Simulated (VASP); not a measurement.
# TePd (P6_3/mmc) in VASP: single point with r2SCAN

Aim: the single point of TePd with r2SCAN.

All numbers are computed with VASP 6.6.1; they aren't measurements. Logs are shortened: lines on timing, memory, paths and dates and some standing lists are left out, and cuts for length are marked.

### 1 The cell of the first run

It takes space group P6_3/mmc (No. 194, hexagonal). The conventional cell has a = 4.184 Å, b = 4.184 Å, c = 5.736 Å, α = 90.00°, β = 90.00°, γ = 120.00°. Te (site symmetry -6m2) has 6 Pd at 2.81 Å and 6 Te at 3.75 Å within 3.8 Å. Pd (site symmetry -3m) has 6 Te at 2.81 Å and 2 Pd at 2.87 Å within 3.7 Å.

### 2 Single point, r2SCAN

The input, POSCAR:

```
TePd
1.0
    4.1838031184      0.0000000000      0.0000000000
   -2.0919015592      3.6232797849      0.0000000000
    0.0000000000      0.0000000000      5.7357588676
Te Pd
2 2
Direct
    0.3333333333      0.6666666667      0.2500000000
    0.6666666667      0.3333333333      0.7500000000
    0.0000000000      0.0000000000      0.0000000000
    0.0000000000      0.0000000000      0.5000000000
```

The input, INCAR.step1:

```
PREC = Accurate
ENCUT = 520
ISMEAR = -1
SIGMA = 0.05
LREAL = False
LASPH = True
NELM = 80
NBANDS = 24
GGA = PE
ALGO = Normal
EDIFF = 1E-4
LWAVE = True
LCHARG = False
```

The input, INCAR.step2:

```
PREC = Accurate
ENCUT = 520
EDIFF = 1E-6
ISMEAR = -1
SIGMA = 0.05
LREAL = False
LASPH = True
NELM = 80
ALGO = Normal
ISIF = 2
LWAVE = False
LCHARG = False
METAGGA = R2SCAN
LMIXTAU = True
NBANDS = 24
ISTART = 1
```

The input, KPOINTS:

```
Automatic mesh
0
Gamma
  10 10 7
```

Potentials or basis: VASP PAW PBE potentials, release 64 (Te, Pd).

On the command line:

```
> cat potpaw_PBE.64/Te/POTCAR potpaw_PBE.64/Pd/POTCAR > POTCAR
> cp INCAR.step1 INCAR
> mpirun -np 1 vasp_std > vasp.out
> cp INCAR.step2 INCAR
> mpirun -np 1 vasp_std > vasp.out
```

OUTCAR:

```text
PREC = Accurate
   ENCUT = 520
   EDIFF = 1E-6
   ISMEAR = -1
   LREAL = False
   LASPH = True
   NELM = 80
   ISIF = 2
   METAGGA = R2SCAN
   ISTART = 1

 ion  position               nearest neighbor table
   1  0.333  0.667  0.250-   3 2.81   4 2.81   3 2.81   4 2.81   3 2.81   4 2.81
   2  0.667  0.333  0.750-   3 2.81   4 2.81   3 2.81   4 2.81   3 2.81   4 2.81
   3  0.000  0.000  0.000-   1 2.81   2 2.81   1 2.81   2 2.81   2 2.81   1 2.81   4 2.87   4 2.87

   4  0.000  0.000  0.500-   1 2.81   2 2.81   1 2.81   2 2.81   2 2.81   1 2.81   3 2.87   3 2.87

  LATTYP: Found a hexagonal cell.
 ALAT       =     4.1838031184
 C/A-ratio  =     1.3709437814

  Lattice vectors:

 A1 = (   4.1838031184,   0.0000000000,   0.0000000000)
 A2 = (  -2.0919015592,   3.6232797849,   0.0000000000)
 A3 = (   0.0000000000,   0.0000000000,   5.7357588676)

Analysis of symmetry for initial positions (statically):
=====================================================================
 Subroutine PRICEL returns:
 Original cell was already a primitive cell.

 Routine SETGRP: Setting up the symmetry group for a
 hexagonal supercell.

 Subroutine GETGRP returns: Found 24 space group operations
 (whereof 12 operations were pure point group operations)
 out of a pool of 24 trial point group operations.

The static configuration has the point symmetry D_3d.
 The point group associated with its full space group is D_6h.

Analysis of symmetry for dynamics (positions and initial velocities):
=====================================================================
 Subroutine PRICEL returns:
 Original cell was already a primitive cell.

 Routine SETGRP: Setting up the symmetry group for a
 hexagonal supercell.

 Subroutine GETGRP returns: Found 24 space group operations
 (whereof 12 operations were pure point group operations)
 out of a pool of 24 trial point group operations.

The dynamic configuration has the point symmetry D_3d.
 The point group associated with its full space group is D_6h.

 Subroutine INISYM returns: Found 24 space group operations
 (whereof 12 operations are pure point group operations),
 and found     1 'primitive' translations

----------------------------------------------------------------------------------------

                                     Primitive cell

  volume of cell :      86.9489

  direct lattice vectors                    reciprocal lattice vectors
     4.183803118  0.000000000  0.000000000     0.239016983  0.137996520  0.000000000
    -2.091901559  3.623279785  0.000000000     0.000000000  0.275993039  0.000000000
     0.000000000  0.000000000  5.735758868     0.000000000  0.000000000  0.174344847

  length of vectors
     4.183803118  4.183803118  5.735758868     0.275993039  0.275993039  0.174344847

  position of ions in fractional coordinates (direct lattice)
     0.333333333  0.666666667  0.250000000
     0.666666667  0.333333333  0.750000000
     0.000000000  0.000000000  0.000000000
     0.000000000  0.000000000  0.500000000

  ion indices of the primitive-cell ions
   primitive index   ion index
                 1           1
                 2           2
                 3           3
                 4           4

----------------------------------------------------------------------------------------

 KPOINTS: Automatic mesh

Automatic generation of k-mesh.
 Grid dimensions read from file:
 generate k-points for:   10   10    7

 Generating k-lattice:

  Cartesian coordinates                     Fractional coordinates (reciprocal lattice)
     0.023901698  0.013799652  0.000000000     0.100000000  0.000000000  0.000000000
     0.000000000  0.027599304  0.000000000     0.000000000  0.100000000  0.000000000
     0.000000000  0.000000000  0.024906407     0.000000000  0.000000000  0.142857143

  Length of vectors
     0.027599304  0.027599304  0.024906407

  Shift w.r.t. Gamma in fractional coordinates (k-lattice)
     0.000000000  0.000000000  0.000000000

 Subroutine IBZKPT returns following result:
 ===========================================

 Found     56 irreducible k-points:

 Following reciprocal coordinates:
            Coordinates               Weight
  0.000000  0.000000  0.000000      1.000000
  0.100000  0.000000  0.000000      6.000000
  0.200000  0.000000  0.000000      6.000000
  0.300000  0.000000  0.000000      6.000000
  0.400000  0.000000  0.000000      6.000000
  0.500000  0.000000  0.000000      3.000000
[... 16 lines left out ...]
  0.300000  0.100000  0.142857     24.000000
  0.400000  0.100000  0.142857     24.000000
 [... further k-points ...]
   k-points           NKPTS =     56   k-points in BZ     NKDIM =     56   number of bands    NBANDS=     24
   number of dos      NEDOS =    301   number of ions     NIONS =      4
   total plane-waves  NPLWV =  49152
   dimension x,y,z NGX =    32 NGY =   32 NGZ =   48
   dimension x,y,z NGXF=    64 NGYF=   64 NGZF=   96
   ions per type =               2   2
   NGX,Y,Z   is equivalent  to a cutoff of  12.72, 12.72, 13.91 a.u.
   NGXF,Y,Z  is equivalent  to a cutoff of  25.43, 25.43, 27.82 a.u.
 SYSTEM =  unknown system
   PREC   = accura    normal or accurate (medium, high low for compatibility)
   ISTART =      1    job   : 0-new  1-cont  2-samecut
   ICHARG =      0    charge: 1-file 2-atom 10-const
   ISPIN  =      1    spin polarized calculation?
   LNONCOLLINEAR =      F non collinear calculations
   LSORBIT =      F    spin-orbit coupling
   LASPH  =      T    aspherical Exc in radial PAW
   ENCUT  =  520.0 eV  38.22 Ry    6.18 a.u.   7.78  7.78 10.66*2*pi/ulx,y,z
   NELM   =     80;   NELMIN=  2; NELMDL=  0     # of ELM steps
   EDIFF  = 0.1E-05   stopping-criterion for ELM
   LREAL  =      F    real-space projection
   EDIFFG = 0.1E-04   stopping-criterion for IOM
   NSW    =      0    number of steps for IOM
   IBRION =     -1    ionic relax: 0-MD 1-quasi-New 2-CG
   NFREE  =      0    steps in history (QN), initial steepest desc. (CG)
   ISIF   =      2    stress and relaxation
   ISYM   =      2    0-nonsym 1-usesym 2-fastsym
   POTIM  = 0.5000    time-step for ionic-motion
   TEBEG  =    0.0;   TEEND  =   0.0 temperature during run
   PSTRESS=    0.0 pullay stress
   NELECT =      32.0000    total number of electrons
   NUPDOWN=      -1.0000    fix difference up-down
   EMIN   =  10.00;   EMAX   =-10.00  energy-range for DOS
   EFERMI =   0.00;   METHOD = LEGACY
   ISMEAR =    -1;   SIGMA  =   0.05  broadening in eV -4-tet -1-fermi 0-gaus
   EFERMI_NEDOS =   21; number of points for ismear=-14 and -15
   IALGO  =     38    algorithm
   IMIX   =      4    mixing-type and parameters
     AMIX     =   0.40;   BMIX     =  1.00
     AMIX_MAG =   1.60;   BMIX_MAG =  1.00
  volume/ion in A,a.u.               =      21.74       146.69
  Fermi-wavevector in a.u.,A,eV,Ry     =   1.173195  2.217017 18.726871  1.376386
  Thomas-Fermi vector in A             =   2.309612
   LORBIT       =      0    0 simple, 1 ext, 2 COOP (PROOUT), +10 PAW based schemes
   METAGGA = R2SCAN    functional components
   LHFCALC =     F    Hartree Fock is set to
   AEXX    =    0.0000 exact exchange contribution
   IVDW    =     0    specifies the selected vdW correction
   LEPSILON=     F    determine dielectric tensor
   LRPA    =     F    only Hartree local field effects (RPA)
 non-spin polarized calculation
  energy-cutoff  :      520.00
  volume of cell :       86.95
 maximum number of plane-waves:      2379
 NGX is ok and might be reduce to    32
   NGX = 15   NGY = 15   NGZ = 21

 number of electron      31.9999994 magnetization

 Free energy of the ion-electron system (eV)
  ---------------------------------------------------
  ext. energy  EPLUGINS =         0.00000000
  ---------------------------------------------------
  free energy    TOTEN  =       -98.17368173 eV

  energy without entropy =      -98.15451988  energy(sigma->0) =      -98.16410080

 E-fermi :   8.7392     XC(G=0): -11.6371

 val. band max:        8.7014330847   @ k =   0.5000   0.0000   0.4286
 cond. band min:       8.7422496002   @ k =   0.2000   0.2000   0.2857
 fundamental gap:      0.0408165155
 Fermi energy:         8.7392330917

 k-point     1 :       0.0000    0.0000    0.0000
  band No.  band energies     occupation
      1      -5.0915      2.00000
      2      -2.7308      2.00000
      3       2.1101      2.00000
      4       3.2006      2.00000
      5       3.2006      2.00000
      6       4.2666      2.00000
[... 16 lines left out ...]
     23      17.2040      0.00000
     24      17.2040      0.00000

 k-point     2 :       0.1000    0.0000    0.0000
  band No.  band energies     occupation
      1      -5.0000      2.00000
      2      -2.7631      2.00000
      3       2.2373      2.00000
      4       3.2349      2.00000
      5       3.2909      2.00000
      6       4.2341      2.00000
[... 16 lines left out ...]
     23      16.0437      0.00000
     24      16.5193      0.00000

 k-point     3 :       0.2000    0.0000    0.0000
  band No.  band energies     occupation
      1      -4.7375      2.00000
      2      -2.8536      2.00000
      3       2.6059      2.00000
      4       3.3200      2.00000
      5       3.5291      2.00000
      6       3.9796      2.00000
[... 16 lines left out ...]
     23      15.5376      0.00000
     24      15.7679      0.00000

 k-point     4 :       0.3000    0.0000    0.0000
  band No.  band energies     occupation
      1      -4.3447      2.00000
      2      -2.9919      2.00000
      3       3.1126      2.00000
      4       3.1591      2.00000
      5       3.4030      2.00000
      6       3.9727      2.00000
[... 16 lines left out ...]
     23      15.8897      0.00000
     24      17.1408      0.00000

 k-point     5 :       0.4000    0.0000    0.0000
  band No.  band energies     occupation
      1      -3.9011      2.00000
      2      -3.1832      2.00000
      3       2.3571      2.00000
      4       3.4369      2.00000
      5       3.6915      2.00000
      6       4.3083      2.00000
[... 451 lines left out ...]
 k-point    22 :       0.2000    0.1000    0.1429
  band No.  band energies     occupation
      1      -4.4317      2.00000
      2      -3.0308      2.00000
      3       2.8202      2.00000
      4       3.3577      2.00000
      5       3.6230      2.00000
      6       4.0860      2.00000
[... 16 lines left out ...]
     23      15.8766      0.00000
     24      16.7369      0.00000

 k-point    23 :       0.3000    0.1000    0.1429
  band No.  band energies     occupation
      1      -4.0283      2.00000
      2      -3.1352      2.00000
      3       2.6930      2.00000
      4       3.2145      2.00000
      5       3.4962      2.00000
      6       4.2081      2.00000
[... 16 lines left out ...]
     23      16.0501      0.00000
     24      17.6600      0.00000

 k-point    24 :       0.4000    0.1000    0.1429
  band No.  band energies     occupation
      1      -3.6457      2.00000
      2      -3.3031      2.00000
      3       2.1906      2.00000
      4       3.3048      2.00000
      5       3.7068      2.00000
      6       4.1380      2.00000
[... 16 lines left out ...]
     23      17.3011      0.00000
     24      17.9143      0.00000

 [... further k-points ...]
[... 5 lines left out ...]
  --------------------------------------------------------------------------------------
  -------------------------------------------------------------------------------------
  Total        0.0400450      0.0400450      0.0677628      0.0000000     -0.0000000      0.0000000
  in kB        0.7378962      0.7378962      1.2486422      0.0000000     -0.0000000      0.0000000
  external PRESSURE =       0.9081448 kB  Pullay stress =       0.0000000 kB

 VOLUME and BASIS-vectors are now :
 -----------------------------------------------------------------------------
  energy-cutoff  :      520.00
  volume of cell :       86.95
      direct lattice vectors                 reciprocal lattice vectors
     4.183803118  0.000000000  0.000000000     0.239016983  0.137996520  0.000000000
    -2.091901559  3.623279785  0.000000000     0.000000000  0.275993039  0.000000000
     0.000000000  0.000000000  5.735758868     0.000000000  0.000000000  0.174344847

 POSITION                                       TOTAL-FORCE (eV/Angst)
 -----------------------------------------------------------------------------------
     -0.00000      2.41552      1.43394         0.000000     -0.000000      0.000000
      2.09190      1.20776      4.30182         0.000000      0.000000      0.000000
      0.00000      0.00000      0.00000        -0.000000      0.000000      0.000000
      0.00000      0.00000      2.86788        -0.000000      0.000000      0.000000
 -----------------------------------------------------------------------------------
    total drift:                                0.000000     -0.000000      0.000000

  FREE ENERGIE OF THE ION-ELECTRON SYSTEM (eV)
  ---------------------------------------------------
  free  energy   TOTEN  =       -98.1736817273 eV

  energy  without entropy=      -98.1545198795  energy(sigma->0) =      -98.16410080
```

It used 950 s of CPU time on 1 thread of AMD EPYC 7R13 Processor (Zen 3) (shared host).

What came out:

- Free energy: -98.1737 eV
- Pressure: 0.1 GPa
- Band gap on the k mesh: zero (bands 16 and 17 overlap by 1.20 eV)

Caveat: the PAW data sets were made with another functional, which shifts forces and pressure a little; spin-orbit coupling is left out, which moves the levels of the heavy elements.

The gap in the log of VASP goes by the Fermi energy; the results here count the filled bands.